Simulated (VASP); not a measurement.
# ScBC (P6_3/mmc) in VASP: single point with r2SCAN

Aim: the single point of ScBC with r2SCAN.

All numbers are computed with VASP 6.6.1; they aren't measurements. Logs are shortened: lines on timing, memory, paths and dates and some standing lists are left out, and cuts for length are marked.

### 1 Starting point

The structure is hexagonal, space group P6_3/mmc (No. 194). The conventional cell has a = 2.910 Å, b = 2.910 Å, c = 7.310 Å, α = 90.00°, β = 90.00°, γ = 120.00°. Around Sc (site symmetry -3m) lie 6 C at 2.48 Å and 6 B at 2.48 Å. Around B (site symmetry -6m2) lie 3 C at 1.68 Å. C (site symmetry -6m2) is surrounded by 3 B at 1.68 Å.

The cell comes from a database or a generator and needn't be the stable form of this composition.

### 2 Single point, r2SCAN

POSCAR

```
ScBC
1.0
    2.9095103114      0.0000002880      0.0000000000
   -1.4547554051      2.5197096982      0.0000000000
    0.0000000000      0.0000000000      7.3103362006
Sc B C
2 2 2
Direct
    0.0000000000      0.0000000000      0.0000000000
    0.0000000000      0.0000000000      0.5000000000
    0.6666666667      0.3333333333      0.2500000000
    0.3333333333      0.6666666667      0.7500000000
    0.6666666667      0.3333333333      0.7500000000
    0.3333333333      0.6666666667      0.2500000000
```

INCAR.step1

```
SYSTEM = ScBC
  PREC = Accurate
  ENCUT = 520
  ISMEAR = 0
  SIGMA = 0.1
  LREAL = .FALSE.
  LASPH = .TRUE.
  NELM = 100
  NBANDS = 27
  GGA = PE
  ALGO = Normal
  EDIFF = 1E-4
  LWAVE = .TRUE.
  LCHARG = .FALSE.
```

INCAR.step2

```
SYSTEM = ScBC
  PREC = Accurate
  ENCUT = 520
  EDIFF = 1E-6
  ISMEAR = 0
  SIGMA = 0.1
  LREAL = .FALSE.
  LASPH = .TRUE.
  NELM = 100
  ALGO = Normal
  ISIF = 2
  LWAVE = .FALSE.
  LCHARG = .FALSE.
  METAGGA = R2SCAN
  LMIXTAU = .TRUE.
  NBANDS = 27
  ISTART = 1
```

KPOINTS

```
Automatic mesh
0
G
  15 15 6
  0 0 0
```

Potentials or basis: VASP PAW PBE potentials, release 64 (Sc_sv, B, C).

The run is started by

```sh
cat potpaw_PBE.64/Sc_sv/POTCAR potpaw_PBE.64/B/POTCAR potpaw_PBE.64/C/POTCAR > POTCAR
cp INCAR.step1 INCAR
mpirun -np 1 vasp_std > vasp.out
cp INCAR.step2 INCAR
mpirun -np 1 vasp_std > vasp.out
```

OUTCAR:

```text
SYSTEM = ScBC
   PREC = Accurate
   ENCUT = 520
   EDIFF = 1E-6
   ISMEAR = 0
   LREAL = .FALSE.
   LASPH = .TRUE.
   NELM = 100
   ISIF = 2
   METAGGA = R2SCAN
   ISTART = 1

 ion  position               nearest neighbor table
   1  0.000  0.000  0.000-   3 2.48   4 2.48   5 2.48   6 2.48   4 2.48   6 2.48   3 2.48   5 2.48
                             3 2.48   5 2.48   4 2.48   6 2.48
   2  0.000  0.000  0.500-   3 2.48   4 2.48   5 2.48   6 2.48   4 2.48   6 2.48   3 2.48   5 2.48
                             3 2.48   5 2.48   4 2.48   6 2.48
   3  0.667  0.333  0.250-   6 1.68   6 1.68   6 1.68   1 2.48   2 2.48   1 2.48   2 2.48   1 2.48
                             2 2.48
   4  0.333  0.667  0.750-   5 1.68   5 1.68   5 1.68   1 2.48   2 2.48   2 2.48   1 2.48   2 2.48
                             1 2.48
   5  0.667  0.333  0.750-   4 1.68   4 1.68   4 1.68   1 2.48   2 2.48   1 2.48   2 2.48   1 2.48
                             2 2.48
   6  0.333  0.667  0.250-   3 1.68   3 1.68   3 1.68   1 2.48   2 2.48   2 2.48   1 2.48   2 2.48
                             1 2.48

  LATTYP: Found a hexagonal cell.
 ALAT       =     2.9095103114
 C/A-ratio  =     2.5125658335

  Lattice vectors:

 A1 = (   2.9095103114,   0.0000002880,   0.0000000000)
 A2 = (  -1.4547554051,   2.5197096982,   0.0000000000)
 A3 = (   0.0000000000,   0.0000000000,   7.3103362006)

Analysis of symmetry for initial positions (statically):
=====================================================================
 Subroutine PRICEL returns:
 Original cell was already a primitive cell.

 Routine SETGRP: Setting up the symmetry group for a
 hexagonal supercell.

 Subroutine GETGRP returns: Found 24 space group operations
 (whereof 12 operations were pure point group operations)
 out of a pool of 24 trial point group operations.

The static configuration has the point symmetry D_3d.
 The point group associated with its full space group is D_6h.

Analysis of symmetry for dynamics (positions and initial velocities):
=====================================================================
 Subroutine PRICEL returns:
 Original cell was already a primitive cell.

 Routine SETGRP: Setting up the symmetry group for a
 hexagonal supercell.

 Subroutine GETGRP returns: Found 24 space group operations
 (whereof 12 operations were pure point group operations)
 out of a pool of 24 trial point group operations.

The dynamic configuration has the point symmetry D_3d.
 The point group associated with its full space group is D_6h.

 Subroutine INISYM returns: Found 24 space group operations
 (whereof 12 operations are pure point group operations),
 and found     1 'primitive' translations

----------------------------------------------------------------------------------------

                                     Primitive cell

  volume of cell :      53.5930

  direct lattice vectors                    reciprocal lattice vectors
     2.909510311  0.000000288  0.000000000     0.343700429  0.198435581  0.000000000
    -1.454755405  2.519709698  0.000000000    -0.000000039  0.396871093  0.000000000
     0.000000000  0.000000000  7.310336201     0.000000000  0.000000000  0.136792614

  length of vectors
     2.909510311  2.909510311  7.310336201     0.396871093  0.396871093  0.136792614

  position of ions in fractional coordinates (direct lattice)
     0.000000000  0.000000000  0.000000000
     0.000000000  0.000000000  0.500000000
     0.666666667  0.333333333  0.250000000
     0.333333333  0.666666667  0.750000000
     0.666666667  0.333333333  0.750000000
     0.333333333  0.666666667  0.250000000

  ion indices of the primitive-cell ions
   primitive index   ion index
                 1           1
                 2           2
                 3           3
                 4           4
                 5           5
                 6           6

----------------------------------------------------------------------------------------

 KPOINTS: Automatic mesh

Automatic generation of k-mesh.
 Grid dimensions read from file:
 generate k-points for:   15   15    6

 Generating k-lattice:

  Cartesian coordinates                     Fractional coordinates (reciprocal lattice)
     0.022913362  0.013229039  0.000000000     0.066666667  0.000000000  0.000000000
    -0.000000003  0.026458073  0.000000000     0.000000000  0.066666667  0.000000000
     0.000000000  0.000000000  0.022798769     0.000000000  0.000000000  0.166666667

  Length of vectors
     0.026458073  0.026458073  0.022798769

  Shift w.r.t. Gamma in fractional coordinates (k-lattice)
     0.000000000  0.000000000  0.000000000

 Subroutine IBZKPT returns following result:
 ===========================================

 Found    108 irreducible k-points:

 Following reciprocal coordinates:
            Coordinates               Weight
  0.000000  0.000000  0.000000      1.000000
  0.066667  0.000000  0.000000      6.000000
  0.133333 -0.000000  0.000000      6.000000
  0.200000 -0.000000  0.000000      6.000000
  0.266667 -0.000000  0.000000      6.000000
  0.333333  0.000000  0.000000      6.000000
[... 16 lines left out ...]
  0.333333  0.200000  0.000000     12.000000
  0.400000  0.200000  0.000000      6.000000
 [... further k-points ...]
   k-points           NKPTS =    108   k-points in BZ     NKDIM =    108   number of bands    NBANDS=     27
   number of dos      NEDOS =    301   number of ions     NIONS =      6
   total plane-waves  NPLWV =  31104
   dimension x,y,z NGX =    24 NGY =   24 NGZ =   54
   dimension x,y,z NGXF=    48 NGYF=   48 NGZF=  108
   ions per type =               2   2   2
   NGX,Y,Z   is equivalent  to a cutoff of  13.71, 13.71, 12.28 a.u.
   NGXF,Y,Z  is equivalent  to a cutoff of  27.43, 27.43, 24.56 a.u.
 SYSTEM =  ScBC
   PREC   = accura    normal or accurate (medium, high low for compatibility)
   ISTART =      1    job   : 0-new  1-cont  2-samecut
   ICHARG =      0    charge: 1-file 2-atom 10-const
   ISPIN  =      1    spin polarized calculation?
   LNONCOLLINEAR =      F non collinear calculations
   LSORBIT =      F    spin-orbit coupling
   LASPH  =      T    aspherical Exc in radial PAW
   ENCUT  =  520.0 eV  38.22 Ry    6.18 a.u.   5.41  5.41 13.59*2*pi/ulx,y,z
   NELM   =    100;   NELMIN=  2; NELMDL=  0     # of ELM steps
   EDIFF  = 0.1E-05   stopping-criterion for ELM
   LREAL  =      F    real-space projection
   EDIFFG = 0.1E-04   stopping-criterion for IOM
   NSW    =      0    number of steps for IOM
   IBRION =     -1    ionic relax: 0-MD 1-quasi-New 2-CG
   NFREE  =      0    steps in history (QN), initial steepest desc. (CG)
   ISIF   =      2    stress and relaxation
   ISYM   =      2    0-nonsym 1-usesym 2-fastsym
   POTIM  = 0.5000    time-step for ionic-motion
   TEBEG  =    0.0;   TEEND  =   0.0 temperature during run
   PSTRESS=    0.0 pullay stress
   NELECT =      36.0000    total number of electrons
   NUPDOWN=      -1.0000    fix difference up-down
   EMIN   =  10.00;   EMAX   =-10.00  energy-range for DOS
   EFERMI =   0.00;   METHOD = LEGACY
   ISMEAR =     0;   SIGMA  =   0.10  broadening in eV -4-tet -1-fermi 0-gaus
   EFERMI_NEDOS =   21; number of points for ismear=-14 and -15
   IALGO  =     38    algorithm
   IMIX   =      4    mixing-type and parameters
     AMIX     =   0.40;   BMIX     =  1.00
     AMIX_MAG =   1.60;   BMIX_MAG =  1.00
  volume/ion in A,a.u.               =       8.93        60.28
  Fermi-wavevector in a.u.,A,eV,Ry     =   1.433749  2.709392 27.968621  2.055636
  Thomas-Fermi vector in A             =   2.553233
   LORBIT       =      0    0 simple, 1 ext, 2 COOP (PROOUT), +10 PAW based schemes
   METAGGA = R2SCAN    functional components
   LHFCALC =     F    Hartree Fock is set to
   AEXX    =    0.0000 exact exchange contribution
   IVDW    =     0    specifies the selected vdW correction
   LEPSILON=     F    determine dielectric tensor
   LRPA    =     F    only Hartree local field effects (RPA)
 non-spin polarized calculation
 Gauss-broadening in eV      SIGMA  =   0.10
  energy-cutoff  :      520.00
  volume of cell :       53.59
 maximum number of plane-waves:      1477
 NGX is ok and might be reduce to    24
   NGX = 11   NGY = 11   NGZ = 27

 number of electron      36.0000002 magnetization

 Free energy of the ion-electron system (eV)
  ---------------------------------------------------
  ext. energy  EPLUGINS =         0.00000000
  ---------------------------------------------------
  free energy    TOTEN  =       -61.21841695 eV

  energy without entropy =      -61.21433440  energy(sigma->0) =      -61.21637568

 E-fermi :   8.9427     XC(G=0): -13.4170

 val. band max:        8.9119066440   @ k =   0.2000   0.2000   0.0000
 cond. band min:       8.9553804265   @ k =   0.0667   0.0667   0.3333
 fundamental gap:      0.0434737825
 Fermi energy:         8.9426793759

 k-point     1 :       0.0000    0.0000    0.0000
  band No.  band energies     occupation
      1     -42.4078      2.00000
      2     -42.3984      2.00000
      3     -20.5665      2.00000
      4     -20.3291      2.00000
      5     -19.6177      2.00000
      6     -19.6177      2.00000
[... 19 lines left out ...]
     26      12.6407      0.00000
     27      13.7732      0.00000

 k-point     2 :       0.0667    0.0000    0.0000
  band No.  band energies     occupation
      1     -42.4004      2.00000
      2     -42.3911      2.00000
      3     -20.5532      2.00000
      4     -20.3199      2.00000
      5     -19.6657      2.00000
      6     -19.6544      2.00000
[... 19 lines left out ...]
     26      12.6665      0.00000
     27      13.7668      0.00000

 k-point     3 :       0.1333   -0.0000    0.0000
  band No.  band energies     occupation
      1     -42.3793      2.00000
      2     -42.3704      2.00000
      3     -20.5154      2.00000
      4     -20.2936      2.00000
      5     -19.7996      2.00000
      6     -19.7823      2.00000
[... 19 lines left out ...]
     26      12.6583      0.00000
     27      13.8821      0.00000

 k-point     4 :       0.2000   -0.0000    0.0000
  band No.  band energies     occupation
      1     -42.3482      2.00000
      2     -42.3396      2.00000
      3     -20.4593      2.00000
      4     -20.2547      2.00000
      5     -19.9918      2.00000
      6     -19.9668      2.00000
[... 19 lines left out ...]
     26      12.5995      0.00000
     27      14.0012      0.00000

 k-point     5 :       0.2667   -0.0000    0.0000
  band No.  band energies     occupation
      1     -42.3122      2.00000
      2     -42.3040      2.00000
      3     -20.3944      2.00000
      4     -20.2098      2.00000
      5     -20.2057      2.00000
      6     -20.1733      2.00000
[... 19 lines left out ...]
     26      13.1399      0.00000
     27      14.0600      0.00000

 k-point     6 :       0.3333    0.0000    0.0000
  band No.  band energies     occupation
      1     -42.2776      2.00000
      2     -42.2698      2.00000
      3     -20.4044      2.00000
      4     -20.3657      2.00000
      5     -20.3314      2.00000
      6     -20.1665      2.00000
[... 444 lines left out ...]
      1     -42.2692      2.00000
      2     -42.2615      2.00000
      3     -20.3570      2.00000
      4     -20.3201      2.00000
      5     -20.3169      2.00000
      6     -20.1562      2.00000
[... 19 lines left out ...]
     26      13.9086      0.00000
     27      14.8395      0.00000

 k-point    22 :       0.2667    0.2000    0.0000
  band No.  band energies     occupation
      1     -42.2436      2.00000
      2     -42.2361      2.00000
      3     -20.4478      2.00000
      4     -20.4086      2.00000
      5     -20.2706      2.00000
      6     -20.1242      2.00000
[... 19 lines left out ...]
     26      14.1657      0.00000
     27      14.9776      0.00000

 k-point    23 :       0.3333    0.2000    0.0000
  band No.  band energies     occupation
      1     -42.2261      2.00000
      2     -42.2188      2.00000
      3     -20.5040      2.00000
      4     -20.4636      2.00000
      5     -20.2389      2.00000
      6     -20.1025      2.00000
[... 19 lines left out ...]
     26      14.3625      0.00000
     27      14.7622      0.00000

 k-point    24 :       0.4000    0.2000    0.0000
  band No.  band energies     occupation
      1     -42.2199      2.00000
      2     -42.2127      2.00000
      3     -20.5228      2.00000
      4     -20.4822      2.00000
      5     -20.2277      2.00000
      6     -20.0947      2.00000
[... 19 lines left out ...]
     26      14.5415      0.00000
     27      14.5723      0.00000

 [... further k-points ...]

------------------------ aborting loop because EDIFF is reached ----------------------------------------

  FORCE on cell =-STRESS in cart. coord.  units (eV):
  Direction    XX          YY          ZZ          XY          YZ          ZX
  --------------------------------------------------------------------------------------
  -------------------------------------------------------------------------------------
  Total        0.4059388      0.4059388      0.5824047      0.0000000      0.0000000     -0.0000000
  in kB       12.1356597     12.1356597     17.4111584      0.0000000      0.0000000     -0.0000000
  external PRESSURE =      13.8941592 kB  Pullay stress =       0.0000000 kB

 VOLUME and BASIS-vectors are now :
 -----------------------------------------------------------------------------
  energy-cutoff  :      520.00
  volume of cell :       53.59
      direct lattice vectors                 reciprocal lattice vectors
     2.909510311  0.000000288  0.000000000     0.343700429  0.198435581  0.000000000
    -1.454755405  2.519709698  0.000000000    -0.000000039  0.396871093  0.000000000
     0.000000000  0.000000000  7.310336201     0.000000000  0.000000000  0.136792614

 POSITION                                       TOTAL-FORCE (eV/Angst)
 -----------------------------------------------------------------------------------
      0.00000      0.00000      0.00000         0.000000     -0.000000     -0.000000
      0.00000      0.00000      3.65517         0.000000     -0.000000     -0.000000
      1.45476      0.83990      1.82758        -0.000000      0.000000     -0.000000
     -0.00000      1.67981      5.48275         0.000000     -0.000000     -0.000000
      1.45476      0.83990      5.48275         0.000000      0.000000     -0.000000
     -0.00000      1.67981      1.82758        -0.000000     -0.000000      0.000000
 -----------------------------------------------------------------------------------
    total drift:                               -0.000000      0.000000      0.000000

  FREE ENERGIE OF THE ION-ELECTRON SYSTEM (eV)
  ---------------------------------------------------
  free  energy   TOTEN  =       -61.2184169470 eV

  energy  without entropy=      -61.2143344048  energy(sigma->0) =      -61.21637568
```

Run time: 4 min. Hardware: 1 thread of Intel Xeon 6975P-C (Granite Rapids), shared host; peak memory 0.28 GiB.

Results:

```yaml
Free_energy: -61.2184 eV
Pressure: 1.4 GPa
Band_gap_on_the_k_mesh: none (metal or under the smearing width)
```

Stress tensor (GPa, compression positive):
```
1.21 0.00 0.00
0.00 1.21 0.00
0.00 0.00 1.74
```

Caveat: the PAW data sets were made with another functional, which shifts forces and pressure a little.
